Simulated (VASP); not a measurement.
# Which magnetic order does MnS2 (Hauerite) take?, part 2 of 3

Is MnS2 (Hauerite) a ferromagnet or an antiferromagnet at this level? The start is a cell from a database of measured crystal structures.

VASP 6.6.1, plane waves and PAW; the level of theory is named at each step.

Still holding for the runs below: The magnetic state follows from one typed start and may not be the lowest.

So far, largest spin moment in the PAW sphere (μB): step 2 (magnetic order, 12 atoms, start order ferro) 4.56.

## 3. Magnetic order, 12 atoms, start order antiferro

This step: PBE, DFT+U (Mn d 4 eV), spin-polarised, from moments of both signs; plane waves and PAW (Mn_pv, S) (VASP 6.6.1).

The input, INCAR:

```
SYSTEM = MnS2
PREC = Normal
ENCUT = 350
EDIFF = 1E-06
NELM = 150
ISMEAR = -1
SIGMA = 0.1
LREAL = .FALSE.
ALGO = Normal
GGA = PE
NBANDS = 66
ISPIN = 2
MAGMOM = 4.5 4.5 -4.5 -4.5 0 0 0 0 0 0 0 0
LDAU = .TRUE.
LDAUTYPE = 2
LDAUL = 2 -1
LDAUU = 4 0
LDAUJ = 0 0
LDAUPRINT = 1
LASPH = .TRUE.
LMAXMIX = 4
LORBIT = 11
LWAVE = .FALSE.
LCHARG = .TRUE.
KPAR = 4
AMIX = 0.2
BMIX = 1E-04
AMIX_MAG = 0.8
BMIX_MAG = 1E-04
```

The input, POSCAR:

```
MnS2
1.0
    6.0970000000      0.0000000000      0.0000000000
    0.0000000000      6.0970000000      0.0000000000
    0.0000000000      0.0000000000      6.0970000000
Mn S
4 8
Direct
    0.0000000000      0.0000000000      0.0000000000
    0.5000000000      0.0000000000      0.5000000000
    0.5000000000      0.5000000000      0.0000000000
    0.0000000000      0.5000000000      0.5000000000
    0.4012000000      0.4012000000      0.4012000000
    0.0988000000      0.5988000000      0.9012000000
    0.9012000000      0.0988000000      0.5988000000
    0.5988000000      0.9012000000      0.0988000000
    0.5988000000      0.5988000000      0.5988000000
    0.9012000000      0.4012000000      0.0988000000
    0.0988000000      0.9012000000      0.4012000000
    0.4012000000      0.0988000000      0.9012000000
```

The input, KPOINTS:

```
Automatic mesh
0
Gamma
6 6 6
0 0 0
```

The projector-augmented-wave data sets are Mn_pv and S (PBE family, release 64).

Command:

```bash
> mpirun -np 4 vasp_std
```

The log of the run:

```text
[... set-up lines as in an earlier step ...]
 entering main loop
       N       E                     dE             d eps       ncg     rms          rms(c)
DAV:   1     0.887823922209E+03    0.88782E+03   -0.41806E+04 19288   0.116E+03
DAV:   2     0.280413701732E+02   -0.85978E+03   -0.81147E+03 18198   0.353E+02
DAV:   3    -0.627579241280E+02   -0.90799E+02   -0.88952E+02 21780   0.119E+02
DAV:   4    -0.661992158762E+02   -0.34413E+01   -0.34100E+01 20400   0.233E+01
DAV:   5    -0.662834688939E+02   -0.84253E-01   -0.84164E-01 21240   0.407E+00    0.299E+01
DAV:   6    -0.678336906682E+02   -0.15502E+01   -0.13731E+01 22000   0.249E+01    0.260E+01
DAV:   7    -0.682888547152E+02   -0.45516E+00   -0.40937E+00 20230   0.112E+01    0.207E+01
DAV:   8    -0.682057074991E+02    0.83147E-01   -0.12056E+00 19578   0.462E+00    0.116E+01
DAV:   9    -0.682145466875E+02   -0.88392E-02   -0.87989E-02 18920   0.133E+00    0.486E+00
DAV:  10    -0.682227283036E+02   -0.81816E-02   -0.25172E-02 20366   0.122E+00    0.881E-01
DAV:  11    -0.682183292836E+02    0.43990E-02   -0.18228E-02 21586   0.712E-01    0.554E-01
DAV:  12    -0.682180579789E+02    0.27130E-03   -0.67882E-03 19562   0.517E-01    0.171E-01
DAV:  13    -0.682181087945E+02   -0.50816E-04   -0.76295E-04 21650   0.163E-01    0.154E-01
DAV:  14    -0.682181563911E+02   -0.47597E-04   -0.14694E-04 19536   0.699E-02    0.815E-02
DAV:  15    -0.682181780444E+02   -0.21653E-04   -0.44822E-05 18954   0.269E-02    0.373E-02
DAV:  16    -0.682181738164E+02    0.42280E-05   -0.16988E-05 18524   0.173E-02    0.246E-02
DAV:  17    -0.682181746297E+02   -0.81333E-06   -0.38390E-06 13486   0.965E-03
   1 F= -.68218175E+02 E0= -.68217630E+02  d E =-.108890E-02  mag=     0.0000
```

Wall time 98 s (4 MPI ranks of Intel Xeon 6975P-C (Granite Rapids), shared host); peak memory 2.6 GiB.

OUTCAR, selected parts (step 3):

```text
 Found     64 irreducible k-points:

   k-points           NKPTS =     64   k-points in BZ     NKDIM =     64   number of bands    NBANDS=     66

   NELECT =     100.0000    total number of electrons

atom =   1  type =  1  l = 2

 onsite density matrix

spin component  1

  0.9315 -0.0006 -0.0014 -0.0008  0.0122
 -0.0006  0.9314 -0.0104 -0.0006 -0.0061
 -0.0014 -0.0104  0.9459  0.0105 -0.0008
 -0.0008 -0.0006  0.0105  0.9317 -0.0052
  0.0122 -0.0061 -0.0008 -0.0052  0.9453

spin component  2

  0.0281 -0.0030 -0.0002 -0.0036  0.0275
 -0.0030  0.0280 -0.0218 -0.0038 -0.0180
 -0.0002 -0.0218  0.0706  0.0276  0.0029
 -0.0036 -0.0038  0.0276  0.0270 -0.0135
  0.0275 -0.0180  0.0029 -0.0135  0.0729

 occupancies and eigenvectors

  o =  0.0096  v =  0.0000  0.0000  0.0000  0.0000  0.0000  0.3353  0.0440  0.3916 -0.7933 -0.3210      0.0000  0.0000  0.0000  0.0000  0.0000  0.0000  0.0000  0.0000  0.0000  0.0000
  o =  0.0112  v =  0.0000  0.0000  0.0000  0.0000  0.0000 -0.5298  0.6685  0.3110 -0.1854  0.3759      0.0000  0.0000  0.0000  0.0000  0.0000  0.0000  0.0000  0.0000  0.0000  0.0000
  o =  0.0213  v =  0.0000  0.0000  0.0000  0.0000  0.0000  0.6743  0.6300  0.0740  0.3751 -0.0461      0.0000  0.0000  0.0000  0.0000  0.0000  0.0000  0.0000  0.0000  0.0000  0.0000
  o =  0.0897  v =  0.0000  0.0000  0.0000  0.0000  0.0000  0.2337  0.1299 -0.7153 -0.4388  0.4737      0.0000  0.0000  0.0000  0.0000  0.0000  0.0000  0.0000  0.0000  0.0000  0.0000
  o =  0.0948  v =  0.0000  0.0000  0.0000  0.0000  0.0000 -0.3123  0.3707 -0.4826 -0.0553 -0.7274      0.0000  0.0000  0.0000  0.0000  0.0000  0.0000  0.0000  0.0000  0.0000  0.0000
  o =  0.9226  v =  0.4096 -0.6842 -0.4104  0.2604 -0.3575  0.0000  0.0000  0.0000  0.0000  0.0000      0.0000  0.0000  0.0000  0.0000  0.0000  0.0000  0.0000  0.0000  0.0000  0.0000
  o =  0.9229  v = -0.5875 -0.1302 -0.3487  0.5918  0.4075  0.0000  0.0000  0.0000  0.0000  0.0000      0.0000  0.0000  0.0000  0.0000  0.0000  0.0000  0.0000  0.0000  0.0000  0.0000
  o =  0.9302  v =  0.5311  0.5593 -0.0094  0.6363  0.0122  0.0000  0.0000  0.0000  0.0000  0.0000      0.0000  0.0000  0.0000  0.0000  0.0000  0.0000  0.0000  0.0000  0.0000  0.0000
  o =  0.9541  v =  0.3494 -0.4131  0.4801  0.0655  0.6874  0.0000  0.0000  0.0000  0.0000  0.0000      0.0000  0.0000  0.0000  0.0000  0.0000  0.0000  0.0000  0.0000  0.0000  0.0000
  o =  0.9560  v = -0.2881 -0.1771  0.6924  0.4157 -0.4832  0.0000  0.0000  0.0000  0.0000  0.0000      0.0000  0.0000  0.0000  0.0000  0.0000  0.0000  0.0000  0.0000  0.0000  0.0000

atom =   2  type =  1  l = 2

 onsite density matrix

spin component  1

  0.9315  0.0006 -0.0014  0.0008  0.0122
  0.0006  0.9314  0.0104 -0.0006  0.0061
 -0.0014  0.0104  0.9459 -0.0105 -0.0008
  0.0008 -0.0006 -0.0105  0.9317  0.0052
  0.0122  0.0061 -0.0008  0.0052  0.9453

spin component  2

  0.0281  0.0030 -0.0002  0.0036  0.0275
  0.0030  0.0280  0.0218 -0.0038  0.0180
 -0.0002  0.0218  0.0706 -0.0276  0.0029
  0.0036 -0.0038 -0.0276  0.0270  0.0135
  0.0275  0.0180  0.0029  0.0135  0.0729

 occupancies and eigenvectors

  o =  0.0096  v =  0.0000  0.0000  0.0000  0.0000  0.0000  0.3353 -0.0440  0.3916  0.7933 -0.3210      0.0000  0.0000  0.0000  0.0000  0.0000  0.0000  0.0000  0.0000  0.0000  0.0000
  o =  0.0112  v =  0.0000  0.0000  0.0000  0.0000  0.0000 -0.5298 -0.6685  0.3110  0.1854  0.3759      0.0000  0.0000  0.0000  0.0000  0.0000  0.0000  0.0000  0.0000  0.0000  0.0000
  o =  0.0213  v =  0.0000  0.0000  0.0000  0.0000  0.0000  0.6743 -0.6300  0.0740 -0.3751 -0.0461      0.0000  0.0000  0.0000  0.0000  0.0000  0.0000  0.0000  0.0000  0.0000  0.0000
  o =  0.0897  v =  0.0000  0.0000  0.0000  0.0000  0.0000  0.2337 -0.1299 -0.7153  0.4388  0.4737      0.0000  0.0000  0.0000  0.0000  0.0000  0.0000  0.0000  0.0000  0.0000  0.0000
  o =  0.0948  v =  0.0000  0.0000  0.0000  0.0000  0.0000 -0.3123 -0.3707 -0.4826  0.0553 -0.7274      0.0000  0.0000  0.0000  0.0000  0.0000  0.0000  0.0000  0.0000  0.0000  0.0000
  o =  0.9226  v =  0.4096  0.6842 -0.4104 -0.2604 -0.3575  0.0000  0.0000  0.0000  0.0000  0.0000      0.0000  0.0000  0.0000  0.0000  0.0000  0.0000  0.0000  0.0000  0.0000  0.0000
  o =  0.9229  v = -0.5875  0.1302 -0.3487 -0.5918  0.4075  0.0000  0.0000  0.0000  0.0000  0.0000      0.0000  0.0000  0.0000  0.0000  0.0000  0.0000  0.0000  0.0000  0.0000  0.0000
  o =  0.9302  v =  0.5311 -0.5593 -0.0094 -0.6363  0.0122  0.0000  0.0000  0.0000  0.0000  0.0000      0.0000  0.0000  0.0000  0.0000  0.0000  0.0000  0.0000  0.0000  0.0000  0.0000
  o =  0.9541  v =  0.3494  0.4131  0.4801 -0.0655  0.6874  0.0000  0.0000  0.0000  0.0000  0.0000      0.0000  0.0000  0.0000  0.0000  0.0000  0.0000  0.0000  0.0000  0.0000  0.0000
  o =  0.9560  v = -0.2881  0.1771  0.6924 -0.4157 -0.4832  0.0000  0.0000  0.0000  0.0000  0.0000      0.0000  0.0000  0.0000  0.0000  0.0000  0.0000  0.0000  0.0000  0.0000  0.0000

atom =   3  type =  1  l = 2

 onsite density matrix

spin component  1

  0.0281  0.0030  0.0002 -0.0036 -0.0275
  0.0030  0.0280 -0.0218  0.0038 -0.0180
  0.0002 -0.0218  0.0706 -0.0276  0.0029
 -0.0036  0.0038 -0.0276  0.0270  0.0135
 -0.0275 -0.0180  0.0029  0.0135  0.0729

spin component  2

  0.9315  0.0006  0.0014 -0.0008 -0.0122
  0.0006  0.9314 -0.0104  0.0006 -0.0061
  0.0014 -0.0104  0.9459 -0.0105 -0.0008
[...]
o =  0.0897  v =  0.2337  0.1299  0.7153  0.4388 -0.4737  0.0000  0.0000  0.0000  0.0000  0.0000      0.0000  0.0000  0.0000  0.0000  0.0000  0.0000  0.0000  0.0000  0.0000  0.0000
  o =  0.0948  v = -0.3123  0.3707  0.4826  0.0553  0.7274  0.0000  0.0000  0.0000  0.0000  0.0000      0.0000  0.0000  0.0000  0.0000  0.0000  0.0000  0.0000  0.0000  0.0000  0.0000
  o =  0.9226  v =  0.0000  0.0000  0.0000  0.0000  0.0000 -0.4096  0.6842 -0.4104  0.2604 -0.3575      0.0000  0.0000  0.0000  0.0000  0.0000  0.0000  0.0000  0.0000  0.0000  0.0000
  o =  0.9229  v =  0.0000  0.0000  0.0000  0.0000  0.0000 -0.5875 -0.1302  0.3487 -0.5918 -0.4075      0.0000  0.0000  0.0000  0.0000  0.0000  0.0000  0.0000  0.0000  0.0000  0.0000
  o =  0.9302  v =  0.0000  0.0000  0.0000  0.0000  0.0000  0.5311  0.5593  0.0094 -0.6363 -0.0122      0.0000  0.0000  0.0000  0.0000  0.0000  0.0000  0.0000  0.0000  0.0000  0.0000
  o =  0.9541  v =  0.0000  0.0000  0.0000  0.0000  0.0000  0.3494 -0.4131 -0.4801 -0.0655 -0.6874      0.0000  0.0000  0.0000  0.0000  0.0000  0.0000  0.0000  0.0000  0.0000  0.0000
  o =  0.9560  v =  0.0000  0.0000  0.0000  0.0000  0.0000 -0.2881 -0.1771 -0.6924 -0.4157  0.4832      0.0000  0.0000  0.0000  0.0000  0.0000  0.0000  0.0000  0.0000  0.0000  0.0000

 E-fermi :   6.4124

 spin component 1
 k-point     1 :       0.0000    0.0000    0.0000
  band No.  band energies     occupation
    ...
     46       3.9776      1.00000
     47       4.6413      1.00000
     48       4.9315      1.00000
     49       5.1962      0.99999
     50       5.7509      0.99866
     51       7.4528      0.00003
     52       8.1237      0.00000
     53       8.3822      0.00000
     54       8.4047      0.00000
     55       8.4261      0.00000
    ...

 k-point     2 :       0.1667    0.0000    0.0000
  band No.  band energies     occupation
    ...
     46       4.0045      1.00000
     47       4.6108      1.00000
     48       4.9784      1.00000
     49       5.1672      1.00000
     50       5.5650      0.99979
     51       7.4246      0.00004
     52       7.9731      0.00000
     53       7.9976      0.00000
     54       8.1393      0.00000
     55       8.3209      0.00000
    ...

 k-point     3 :       0.0000    0.1667    0.0000
  band No.  band energies     occupation
    ...
     46       3.9988      1.00000
     47       4.6435      1.00000
     48       4.9163      1.00000
     49       5.0079      1.00000
     50       5.8189      0.99736
     51       7.4449      0.00003
     52       7.9221      0.00000
     53       8.0568      0.00000
     54       8.1879      0.00000
     55       8.2236      0.00000
    ...

 k-point     4 :       0.0000    0.0000    0.1667
  band No.  band energies     occupation
    ...
     46       3.9857      1.00000
     47       4.6287      1.00000
     48       4.9800      1.00000
     49       5.1290      1.00000
     50       5.5816      0.99975
     51       7.5163      0.00002
     52       7.8531      0.00000
     53       7.9781      0.00000
     54       8.2198      0.00000
     55       8.4093      0.00000
    ...

  Total        3.4432568      2.8874572      3.3861434      0.0000000      0.0000000      0.0000000
  in kB       24.3406076     20.4116239     23.9368694      0.0000000      0.0000000      0.0000000
  external PRESSURE =      22.8963670 kB  Pullay stress =       0.0000000 kB

 POSITION                                       TOTAL-FORCE (eV/Angst)
 -----------------------------------------------------------------------------------
      0.00000      0.00000      0.00000         0.000000     -0.000000      0.000000
      3.04850      0.00000      3.04850         0.000000     -0.000000      0.000000
      3.04850      3.04850      0.00000         0.000000     -0.000000      0.000000
      0.00000      3.04850      3.04850         0.000000     -0.000000      0.000000
      2.44612      2.44612      2.44612        -0.000406     -0.055791     -0.002509
      0.60238      3.65088      5.49462         0.000406      0.055791     -0.002509
      5.49462      0.60238      3.65088        -0.000406      0.055791      0.002509
      3.65088      5.49462      0.60238         0.000406     -0.055791      0.002509
      3.65088      3.65088      3.65088         0.000406      0.055791      0.002509
      5.49462      2.44612      0.60238        -0.000406     -0.055791      0.002509
      0.60238      5.49462      2.44612         0.000406     -0.055791     -0.002509
      2.44612      0.60238      5.49462        -0.000406      0.055791     -0.002509
 -----------------------------------------------------------------------------------
    total drift:                                0.000000      0.000000      0.000000

  FREE ENERGIE OF THE ION-ELECTRON SYSTEM (eV)
  ---------------------------------------------------
  free  energy   TOTEN  =       -68.2181746297 eV

  energy  without entropy=      -68.2170857301  energy(sigma->0) =      -68.21763018

 total charge
# of ion       s       p       d       tot
------------------------------------------
    1        0.231   6.183   4.895  11.308
    2        0.231   6.183   4.895  11.308
    3        0.231   6.183   4.895  11.308
    4        0.231   6.183   4.895  11.308
    5        1.340   2.361   0.000   3.701
    6        1.340   2.361   0.000   3.701
    7        1.340   2.361   0.000   3.701
    8        1.340   2.361   0.000   3.701
    9        1.340   2.361   0.000   3.701
   10        1.340   2.361   0.000   3.701
   11        1.340   2.361   0.000   3.701
   12        1.340   2.361   0.000   3.701
--------------------------------------------------
tot         11.643  43.618  19.579  74.840

 magnetization (x)
# of ion       s       p       d       tot
------------------------------------------
    1        0.034   0.028   4.449   4.512
    2        0.034   0.028   4.449   4.512
    3       -0.034  -0.028  -4.449  -4.512
    4       -0.034  -0.028  -4.449  -4.512
    5       -0.004  -0.009   0.000  -0.013
    6       -0.004  -0.009   0.000  -0.013
    7        0.004   0.009   0.000   0.013
    8        0.004   0.009   0.000   0.013
    9       -0.004  -0.009   0.000  -0.013
   10       -0.004  -0.009   0.000  -0.013
   11        0.004   0.009   0.000   0.013
   12        0.004   0.009   0.000   0.013
--------------------------------------------------
tot          0.000   0.000   0.000   0.000

[... 7 parts as in an earlier step ...]

[... 5 further parts left out ...]
```

Numbers from this step:

| Item | Value |
| --- | --- |
| free energy (TOTEN) | -68.2182 eV |
| energy at zero smearing | -68.2176 eV |
| Fermi energy | 6.412 eV |
| gap on the k-mesh | 1.050 eV |
| least direct gap on the k-mesh | 1.119 eV |

Spin moment in the PAW sphere by atom:

```csv
atom,spin moment in the PAW sphere (μB)
Mn1,4.51
Mn2,4.51
Mn3,-4.51
Mn4,-4.51
S5,-0.01
S6,-0.01
S7,0.01
S8,0.01
S9,-0.01
S10,-0.01
S11,0.01
S12,0.01
```

Force by atom:

```csv
atom,x (eV/Å),y (eV/Å),z (eV/Å),size
Mn1,0.0000,0.0000,0.0000,0.0000
Mn2,0.0000,0.0000,0.0000,0.0000
Mn3,0.0000,0.0000,0.0000,0.0000
Mn4,0.0000,0.0000,0.0000,0.0000
S5,-0.0004,-0.0558,-0.0025,0.0558
S6,0.0004,0.0558,-0.0025,0.0558
S7,-0.0004,0.0558,0.0025,0.0558
S8,0.0004,-0.0558,0.0025,0.0558
S9,0.0004,0.0558,0.0025,0.0558
S10,-0.0004,-0.0558,0.0025,0.0558
S11,0.0004,-0.0558,-0.0025,0.0558
S12,-0.0004,0.0558,-0.0025,0.0558
```

Spin density in the ac plane at fractional y = 0.000, with atoms of Mn within 0.2 Å of it.

Ten even steps from '0' (0.0 e/Å³) to '9' (6.5 e/Å³), each cell a mean:
```
73000000000000015
10000000000000001
00000000000000000
00000000000000000
00000000000000000
00000000000000000
00000000210000000
00000003761000000
00000004972000000
00000001430000000
00000000000000000
00000000000000000
00000000000000000
00000000000000000
00000000000000000
42000000000000003
94000000000000017
```
Columns run along a (6.1 Å), rows up along c (6.1 Å). Atoms in or near the plane, at fractional coordinates: Mn at (0.00, 0.00), Mn at (0.50, 0.50).

Valence density in the ac plane at fractional y = 0.000, with atoms of Mn within 0.2 Å of it. It is the smooth field of the valence electrons, not physical close to the nuclei.

Ten steps, logarithmic in the rise over the least value, from '_' (0 e/Å³) to '@' (16 e/Å³), each cell a mean:
```
@@##==..::--======--::::....::++%%
**==::..::--====--::..______..--++
::..__..::--====--::..________..::
..______..::----::..________..::::
::..______....::....______..::----
::..________..::::::..__..::--==--
--::..______::++****--..::--======
----::::....--##@@@@**::::----====
====----::..==%%@@@@**::..::::----
======--::..--**%%##++..__....::--
--====--::....::==--::________..::
--------..______........________..
::::::..________..::::::..______..
......________..::------::..____..
==--..________..--======--....::==
%%**--..__....::--======--::::==##
@@%%==....::----====----::..::**@@
```
Columns run along a (6.1 Å), rows up along c (6.1 Å). Atoms in or near the plane, at fractional coordinates: Mn at (0.00, 0.00), Mn at (0.50, 0.50).

The largest moment at the end is 4.51 μB, and the moments of the cell sum to 0.00 μB.

(Continued in part 3 of 3.)

[Lines on the potential files, build, host, timing and source positions are cut from VASP's logs without a mark.]

[Logs are printed without paths, hosts, clocks, repeated set-up lines and the standing remarks that a program may print on its own settings, such as how far it seeks lower states.]

[Hosts, paths, dates, database ids (printed as entryN), source tags and the programs' standing remarks are cut or masked in the printed files.]

[Runs that stopped without an error message from VASP are left out.]

[In band tables of VASP the shares of atoms and orbitals are scaled to a sum of 1 inside the atoms' spheres.]
